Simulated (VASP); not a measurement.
**Na2Sc: structure and properties in VASP**

Aim: relax Na2Sc, then compute properties on the relaxed cell. The steps: first try, rough relaxation of the start cell, full relaxation (vdW-DF-cx), single point with fields (vdW-DF-cx), band structure (vdW-DF-cx), total and projected DOS (vdW-DF-cx), core levels (vdW-DF-cx), electric field gradients (vdW-DF-cx) and zone-centre phonons (vdW-DF-cx). The cell is invented: other elements were put on sites of a known structure type. It may not be a known or stable phase.

Program: VASP 6.6.1. Level of theory: vdW-DF-cx; plane waves and PAW (Na_pv, Sc_sv); invented cell. Results are calculated unless marked as measured.

## Step 1: The structure

Before any relaxation, the start is as follows. It takes space group P-3m1 (No. 164, trigonal). Conventional cell: a = 4.595 Å, b = 4.595 Å, c = 3.191 Å, α = 90.00°, β = 90.00°, γ = 120.00°. Na has 5 Na at 2.69 to 3.19 Å and 6 Sc at 2.99 to 3.22 Å nearest. Sc has 12 Na at 2.99 to 3.22 Å and 2 Sc at 3.19 Å nearest. Farther neighbours are not listed.

## Step 2: First try

This run is made with a changed input; what comes of it follows.

INCAR

```
SYSTEM = Na2Sc
PREC = Accurate
ENCUT = 400
EDIFF = 1E-06
NELM = 52
ISMEAR = -1
SIGMA = 0.05
LREAL = .FALSE.
ALGO = Normal
GGA = CX
AGGAC = 0
LUSE_VDW = .TRUE.
LASPH = .TRUE.
NBANDS = 18
LORBIT = 11
LWAVE = .FALSE.
LCHARG = .FALSE.
IBRION = 2
NSW = 30
ISIF = 3
EDIFFG = -0.01
IVDW = 99
```

POSCAR

```
Na2Sc
1.0
    4.5948014500      0.0000000000      0.0000000000
   -2.2974007200      3.9792147800      0.0000000000
    0.0000000000      0.0000000000      3.1911677700
Na Sc
2 1
Direct
    0.3333333300      0.6666666700      0.4300000100
    0.6666666700      0.3333333300      0.5699999900
    0.0000000000      0.0000000000      0.0000000000
```

KPOINTS

```
Automatic mesh
0
Gamma
5 5 6
0 0 0
```

PAW data sets: Na_pv and Sc_sv (PBE family, release 64).

The run is started by

```
> mpirun -np 1 vasp_std
```

The program printed:

```text
[banner, memory and clock lines left out]
running    1 mpi-ranks, on    1 nodes
[...]
|                                                                             |
|               ----> ADVICE to this user running VASP <----                  |
|                                                                             |
|     You have switched on vdW-DFT.                                           |
|     This routine was written and supplied by Jiri Klimes. We recommend      |
|     that you carefully read and cite the following publications:            |
|       J. Klimes, D.R. Bowler, A. Michelides                                 |
|          J. Phys.: Cond Matt. 22 022201 (2010)                              |
|       J. Klimes, D.R. Bowler, A. Michelides                                 |
|          Phys. Rev. B. 83, 195131 (2011)                                    |
|     and references therein.                                                 |
|                                                                             |

|                                                                             |
|               ----> ADVICE to this user running VASP <----                  |
|                                                                             |
|     You enforced a specific xc type in the INCAR file but a different       |
|     [... a line on the potential file left out ...]
|     I HOPE YOU KNOW WHAT YOU ARE DOING!                                     |
|                                                                             |

 LDA part: xc-table for (Slater+PW92), standard interpolation
 POSCAR, INCAR and KPOINTS ok, starting setup
[...]
entering main loop
       N       E                     dE             d eps       ncg     rms          rms(c)
DAV:   1     0.225056401924E+03    0.22506E+03   -0.11484E+04   880   0.136E+03
DAV:   2     0.104328723472E+02   -0.21462E+03   -0.21286E+03   872   0.450E+02
DAV:   3     0.424725414899E+00   -0.10008E+02   -0.96796E+01  1176   0.110E+02
DAV:   4     0.128385088219E+00   -0.29634E+00   -0.29460E+00  1184   0.203E+01
[...]
DAV:  10     0.848470960812E+00    0.23256E-04   -0.57697E-04  1226   0.235E-01    0.267E-02
DAV:  11     0.848485487284E+00    0.14526E-04   -0.73254E-05  1128   0.708E-02    0.336E-03
DAV:  12     0.848485507614E+00    0.20331E-07   -0.31726E-06  1008   0.191E-02
   1 F= 0.84848551E+00 E0= 0.86418699E+00  d E =0.848486E+00
[... from here on, the cycles between the ionic steps are left out ...]
   2 F= -.26427203E+00 E0= -.25009173E+00  d E =-.111276E+01
   3 F= -.42187469E+00 E0= -.40711235E+00  d E =-.127036E+01
   4 F= -.43648403E+00 E0= -.42126862E+00  d E =-.128497E+01
   5 F= -.43630011E+00 E0= -.42098317E+00  d E =-.128479E+01
[...]
hard stop encountered!  aborting job ...
[...]
|     The electronic self-consistency was not achieved in the given           |
[...]
soft stop encountered!  aborting job ...
   6 F= -.54075891E+00 E0= -.52713747E+00  d E =-.272429E-01
 deleting file STOPCAR
```

Wall time 4.2 min (1 MPI rank of AMD EPYC 7R43, shared host); peak memory 0.3 GiB.

Lines that name or quote the potential files are left out of all logs, and their timing lines are given in words.

The run was stopped at its time limit, by a STOPCAR file.

By then 5 ionic steps had been finished.

## Step 3: Rough relaxation of the start cell

The start is only an estimate, so a cheap relaxation brings it near a minimum before any careful run.

INCAR

```
SYSTEM = Na2Sc
PREC = Normal
ENCUT = 400
EDIFF = 1E-05
NELM = 60
ISMEAR = -1
SIGMA = 0.05
LREAL = .FALSE.
ALGO = Fast
GGA = CX
AGGAC = 0
LUSE_VDW = .TRUE.
LASPH = .TRUE.
NBANDS = 18
LORBIT = 11
LWAVE = .FALSE.
LCHARG = .FALSE.
IBRION = 2
NSW = 40
ISIF = 3
EDIFFG = -0.04
```

POSCAR is that of step 2.

KPOINTS

```
Automatic mesh
0
Gamma
4 4 5
0 0 0
```

The run is started by

```
> mpirun -np 1 vasp_std
```

The program printed:

```text
[banner, memory and clock lines left out]
running    1 mpi-ranks, on    1 nodes
 distrk:  each k-point on    1 cores,    1 groups
 distr:  one band on    1 cores,    1 groups

 POSCAR found type information on POSCAR NaSc
 POSCAR found :  2 types and       3 ions
 [... a notice as in an earlier step ...]

 [... a notice as in an earlier step ...]

 LDA part: xc-table for (Slater+PW92), standard interpolation
 POSCAR, INCAR and KPOINTS ok, starting setup
 FFT: planning ... GRIDC
 FFT: planning ... GRID_SOFT
 FFT: planning ... GRID
 WAVECAR not read
 entering main loop
       N       E                     dE             d eps       ncg     rms          rms(c)
DAV:   1     0.221320188762E+03    0.22132E+03   -0.11227E+04   504   0.135E+03
DAV:   2     0.982009060954E+01   -0.21150E+03   -0.20977E+03   504   0.451E+02
DAV:   3     0.330656119567E+00   -0.94894E+01   -0.92984E+01   710   0.110E+02
DAV:   4     0.898323973556E-01   -0.24082E+00   -0.24000E+00   724   0.185E+01
DAV:   5     0.839410600533E-01   -0.58913E-02   -0.58869E-02   660   0.264E+00    0.514E+00
RMM:   6     0.899388722037E+00    0.81545E+00   -0.14784E+00   509   0.117E+01    0.149E+00
RMM:   7     0.811471917247E+00   -0.87917E-01   -0.17996E+00   550   0.560E+00    0.105E+00
RMM:   8     0.837523718833E+00    0.26052E-01   -0.19183E-01   525   0.442E+00    0.783E-01
RMM:   9     0.840211974940E+00    0.26883E-02   -0.68572E-02   540   0.241E+00    0.256E-01
RMM:  10     0.841278037780E+00    0.10661E-02   -0.18632E-02   597   0.136E+00    0.123E-01
RMM:  11     0.840631816171E+00   -0.64622E-03   -0.77800E-03   584   0.497E-01    0.400E-02
RMM:  12     0.840557292086E+00   -0.74524E-04   -0.12119E-03   515   0.191E-01    0.310E-02
RMM:  13     0.840581914000E+00    0.24622E-04   -0.24124E-04   455   0.134E-01    0.140E-02
RMM:  14     0.840577022615E+00   -0.48914E-05   -0.50256E-05   407   0.569E-02
   1 F= 0.84057702E+00 E0= 0.85237541E+00  d E =0.840577E+00
 curvature:   0.00 expect dE= 0.000E+00 dE for cont linesearch  0.000E+00
 trial: gam= 0.00000 g(F)=  0.202E-03 g(S)=  0.183E+01 ort = 0.000E+00 (trialstep = 0.100E+01)
 search vector abs. value=  0.183E+01
 bond charge predicted
       N       E                     dE             d eps       ncg     rms          rms(c)
DAV:   1    -0.238835512306E+02   -0.24724E+02   -0.56590E+02   638   0.392E+02    0.419E+01
RMM:   2    -0.893116168612E+01    0.14952E+02   -0.70951E+01   592   0.825E+01    0.158E+01
RMM:   3    -0.231866803295E+01    0.66125E+01   -0.73391E+00   542   0.339E+01    0.101E+01
RMM:   4    -0.330316900165E+01   -0.98450E+00   -0.15561E+01   535   0.460E+01    0.116E+01
RMM:   5    -0.332517940783E+01   -0.22010E-01   -0.14748E+00   629   0.109E+01    0.116E+01
RMM:   6    -0.208290742143E+01    0.12423E+01   -0.46443E-01   557   0.538E+00    0.937E+00
RMM:   7    -0.108896976170E+01    0.99394E+00   -0.95616E-01   569   0.679E+00    0.833E+00
RMM:   8    -0.108062291481E+01    0.83468E-02   -0.19464E-01   577   0.428E+00    0.120E+01
RMM:   9    -0.118559820414E+01   -0.10498E+00   -0.80008E-01   609   0.889E+00    0.224E+01
RMM:  10    -0.436402321332E+00    0.74920E+00   -0.16016E+00   645   0.102E+01    0.827E+00
RMM:  11    -0.417677880252E+00    0.18724E-01   -0.36690E+00   678   0.135E+01    0.105E+01
RMM:  12    -0.462948697414E+00   -0.45271E-01   -0.39128E-01   634   0.339E+00    0.940E+00
RMM:  13    -0.301058192897E+00    0.16189E+00   -0.18090E-01   596   0.279E+00    0.346E+00
RMM:  14    -0.253266311100E+00    0.47792E-01   -0.20114E-01   624   0.365E+00    0.149E+00
RMM:  15    -0.258076180738E+00   -0.48099E-02   -0.11589E-02   565   0.972E-01    0.619E-01
RMM:  16    -0.253684060426E+00    0.43921E-02   -0.19551E-02   590   0.120E+00    0.142E+00
RMM:  17    -0.254867327451E+00   -0.11833E-02   -0.84613E-03   587   0.612E-01    0.852E-01
RMM:  18    -0.256112271234E+00   -0.12449E-02   -0.33714E-03   548   0.278E-01    0.764E-01
RMM:  19    -0.255347281573E+00    0.76499E-03   -0.15739E-03   575   0.393E-01    0.311E-01
RMM:  20    -0.255122521654E+00    0.22476E-03   -0.70961E-04   562   0.251E-01    0.131E-01
RMM:  21    -0.255102704784E+00    0.19817E-04   -0.19906E-04   491   0.124E-01    0.962E-02
RMM:  22    -0.255099398975E+00    0.33058E-05   -0.11792E-04   467   0.978E-02    0.209E-02
RMM:  23    -0.255099235161E+00    0.16381E-06   -0.45169E-05   413   0.617E-02
   2 F= -.25509924E+00 E0= -.24404650E+00  d E =-.109568E+01
[...]
3 F= -.39940753E+00 E0= -.38749814E+00  d E =-.123998E+01
[...]
4 F= -.41509673E+00 E0= -.40253447E+00  d E =-.125567E+01
[...]
5 F= -.46946612E+00 E0= -.45414803E+00  d E =-.543694E-01
[...]
6 F= -.54209849E+00 E0= -.51944239E+00  d E =-.127002E+00
[...]
7 F= -.54524138E+00 E0= -.52454445E+00  d E =-.130145E+00
[...]
8 F= -.54587523E+00 E0= -.52462524E+00  d E =-.130778E+00
 curvature:  -1.13 expect dE=-0.112E-02 dE for cont linesearch -0.173E-06
 trial: gam= 0.00267 g(F)=  0.548E-04 g(S)=  0.934E-03 ort =-0.892E-04 (trialstep = 0.169E+01)
 search vector abs. value=  0.988E-03
 bond charge predicted
       N       E                     dE             d eps       ncg     rms          rms(c)
DAV:   1    -0.577938983872E+00   -0.32065E-01   -0.76487E-01   654   0.126E+01    0.118E+00
RMM:   2    -0.547330636239E+00    0.30608E-01   -0.78932E-02   518   0.320E+00    0.414E-01
RMM:   3    -0.547620094505E+00   -0.28946E-03   -0.30554E-02   563   0.115E+00    0.224E-01
RMM:   4    -0.546862324735E+00    0.75777E-03   -0.36747E-03   548   0.586E-01    0.915E-02
RMM:   5    -0.546787114257E+00    0.75210E-04   -0.15684E-03   580   0.380E-01    0.331E-02
RMM:   6    -0.546767584319E+00    0.19530E-04   -0.30718E-04   553   0.197E-01    0.588E-03
RMM:   7    -0.546774938693E+00   -0.73544E-05   -0.79103E-05   434   0.712E-02
   9 F= -.54677494E+00 E0= -.52552755E+00  d E =-.899710E-03
 trial-energy change:   -0.000900  1 .order   -0.000904   -0.001673   -0.000135
 step:   1.8422(harm=  1.8422)  dis= 0.00213  next Energy=    -0.546785 (dE=-0.910E-03)
 reached required accuracy - stopping structural energy minimisation
```

Elapsed: 3.9 min, on 1 MPI rank; peak memory 0.2 GiB.

OUTCAR, selected parts (step 3):

```text
ion  position               nearest neighbor table
   1  0.333  0.667  0.430-   2 2.69   2 2.69   2 2.69   3 2.99   3 2.99   3 2.99
   2  0.667  0.333  0.570-   1 2.69   1 2.69   1 2.69   3 2.99   3 2.99   3 2.99
   3  0.000  0.000  0.000-   1 2.99   2 2.99   1 2.99   2 2.99   2 2.99   1 2.99

  LATTYP: Found a hexagonal cell.
 ALAT       =     4.5948014500
 C/A-ratio  =     0.6945170112

 Subroutine GETGRP returns: Found 12 space group operations
 (whereof 12 operations were pure point group operations)

The static configuration has the point symmetry D_3d.

 Found     14 irreducible k-points:

   k-points           NKPTS =     14   k-points in BZ     NKDIM =     14   number of bands    NBANDS=     18

   dimension x,y,z NGX =    24 NGY =   24 NGZ =   16
   dimension x,y,z NGXF=    48 NGYF=   48 NGZF=   32

   ENCUT  =  400.0 eV  29.40 Ry    5.42 a.u.   7.49  7.49  5.20*2*pi/ulx,y,z

   NELECT =      25.0000    total number of electrons

 k-points in reciprocal lattice and weights: Automatic mesh
   0.00000000  0.00000000  0.00000000       0.013
   0.25000000  0.00000000  0.00000000       0.075
   0.50000000  0.00000000  0.00000000       0.038
   0.25000000  0.25000000  0.00000000       0.075
   0.00000000  0.00000000  0.20000000       0.025
   0.25000000  0.00000000  0.20000000       0.075
   0.00000000  0.25000000  0.20000000       0.075
   0.50000000  0.00000000  0.20000000       0.075
   0.25000000  0.25000000  0.20000000       0.150
[...]
0.50000000  0.00000000  0.40000000       0.075
   0.25000000  0.25000000  0.40000000       0.150

 average (electrostatic) potential at core
       1 -48.4371       2 -48.4371       3 -50.3367

 E-fermi :   1.4782

 k-point     1 :       0.0000    0.0000    0.0000
  band No.  band energies     occupation
    ...
     10     -22.7028      2.00000
     11      -2.5992      2.00000
     12       1.1880      1.99399
     13       1.5171      0.62951
     14       1.5172      0.62857
     15       3.1103      0.00000
     16       3.1103      0.00000
     17       3.5686      0.00000
     18       3.5686      0.00000

 k-point     2 :       0.2500    0.0000    0.0000
  band No.  band energies     occupation
    ...
      9     -22.7061      2.00000
     10     -22.7010      2.00000
     11      -2.2000      2.00000
     12       0.6494      2.00000
     13       1.1671      1.99604
     14       1.6510      0.06124
     15       2.3273      0.00000
     16       2.7146      0.00000
     17       3.5558      0.00000
     18       3.5650      0.00000

 k-point     3 :       0.5000    0.0000    0.0000
  band No.  band energies     occupation
    ...
      9     -22.7084      2.00000
     10     -22.6985      2.00000
     11      -1.3437      2.00000
     12      -0.6109      2.00000
     13       1.0002      1.99986
     14       1.9261      0.00026
     15       2.0663      0.00002
     16       2.2470      0.00000
     17       3.5430      0.00000
     18       3.5611      0.00000

Total vdW correction in eV:      5.7873854

  Total        0.0005087      0.0005087     -0.0198633      0.0000000      0.0000000     -0.0000000
  in kB        0.0091096      0.0091096     -0.3556993      0.0000000      0.0000000     -0.0000000
  external PRESSURE =      -0.1124934 kB  Pullay stress =       0.0000000 kB

  energy-cutoff  :      400.00
  volume of cell :       89.47
      direct lattice vectors                 reciprocal lattice vectors
     5.658087523  0.000000001  0.000000000     0.176738164  0.102039826 -0.000000000
    -2.829043754  4.900047529 -0.000000000    -0.000000000  0.204079653  0.000000000
     0.000000000 -0.000000000  3.227082724    -0.000000000  0.000000000  0.309877399

 POSITION                                       TOTAL-FORCE (eV/Angst)
 -----------------------------------------------------------------------------------
     -0.00000      3.26670      1.39902         0.000000     -0.000000      0.016778
      2.82904      1.63335      1.82806        -0.000000      0.000000     -0.016778
     -0.00000      0.00000     -0.00000        -0.000000     -0.000000      0.000000
 -----------------------------------------------------------------------------------
    total drift:                                0.000000     -0.000000      0.000000

  FREE ENERGIE OF THE ION-ELECTRON SYSTEM (eV)
  ---------------------------------------------------
  free  energy   TOTEN  =        -0.5467749387 eV

  energy  without entropy=       -0.5042801533  energy(sigma->0) =       -0.52552755

Total vdW correction in eV:      5.7873216

 reached required accuracy - stopping structural energy minimisation

 total charge
# of ion       s       p       d       tot
------------------------------------------
    1        0.110   5.980   0.000   6.090
    2        0.110   5.980   0.000   6.090
    3        2.282   6.033   0.938   9.252
--------------------------------------------------
tot          2.501  17.993   0.938  21.432

[... 3 further parts left out ...]
```

This run has no spin polarisation. Its electron count is odd, so without a moment it is a metal by construction. The k-mesh is coarse for a metal. This relaxation is a rough one on cheap settings, only to bring the start near its minimum. The PAW data sets were made with PBE, which is usual practice but a small mismatch for other functionals. After so large a change of volume the plane waves of the start cell no longer fit, so the final stress carries a basis-set error. The run keeps the 12 symmetry operations of its start, so it cannot find a distortion of lower symmetry.

Step by step:

| step | energy less that of the first step (eV) | largest force (eV/Å) | pressure (GPa) | volume (Å³) |
| --- | --- | --- | --- | --- |
| 1 | 0.0000 | 0.0458 | 16.64 | 58.35 |
| 2 | -1.0957 | 0.0472 | 3.65 | 77.09 |
| 3 | -1.2400 | 0.0287 | 0.77 | 86.74 |
| 4 | -1.2557 | 0.0328 | -0.27 | 91.34 |
| 5 | -1.3100 | 0.0267 | -0.25 | 91.23 |
| 6 | -1.3827 | 0.0200 | -0.25 | 90.26 |
| 7 | -1.3858 | 0.0314 | -0.24 | 90.57 |
| 8 | -1.3865 | 0.0238 | -0.25 | 90.49 |
| 9 | -1.3874 | 0.0168 | -0.01 | 89.47 |

| cell as run | before | after | change |
| --- | --- | --- | --- |
| a (Å) | 4.595 | 5.658 | +23.1 % |
| b (Å) | 4.595 | 5.658 | +23.1 % |
| c (Å) | 3.191 | 3.227 | +1.1 % |
| volume (Å³/atom) | 19.45 | 29.82 | +53.3 % |

The atoms that moved most (Å, as changes of fractional coordinates times the final cell):

| atom | dx | dy | dz | length |
| --- | --- | --- | --- | --- |
| Na1 | 0.000 | 0.000 | 0.011 | 0.011 |
| Na2 | 0.000 | 0.000 | -0.011 | 0.011 |

Final coordinates:

```xyz
3
Lattice="5.6581 0.0000 0.0000 -2.8290 4.9000 0.0000 0.0000 0.0000 3.2271" Properties=species:S:1:pos:R:3 pbc="T T T"
Na    0.0000    3.2667    1.3990
Na    2.8290    1.6333    1.8281
Sc    0.0000    0.0000    0.0000
```

Numbers from this step:

```yaml
electrons: 25
bands: 18
irreducible_k_points: 14
symmetry_operations: 12
free_energy_toten: -0.5468 eV
energy_at_zero_smearing: -0.5255 eV
fermi_energy: 1.478 eV
pressure: -0.01125 GPa
metallic: yes
scf_cycles_over_all_ionic_steps: 97
```

It ends with a largest force of 0.017 eV/Å and a pressure of -0.01 GPa.

[end of part 1 of 4]

[Lines on the potential files, build, host, timing and source positions are cut from VASP's logs without a mark.]

[Logs are printed without paths, hosts, clocks, repeated set-up lines and the standing remarks that a program may print on its own settings, such as how far it seeks lower states.]

[Hosts, paths, dates, database ids (printed as entryN), source tags and the programs' standing remarks are cut or masked in the printed files.]

[A measured line is paired with the nearest computed mode of its activity, which favours agreement.]

[In band tables of VASP the shares of atoms and orbitals are scaled to a sum of 1 inside the atoms' spheres.]
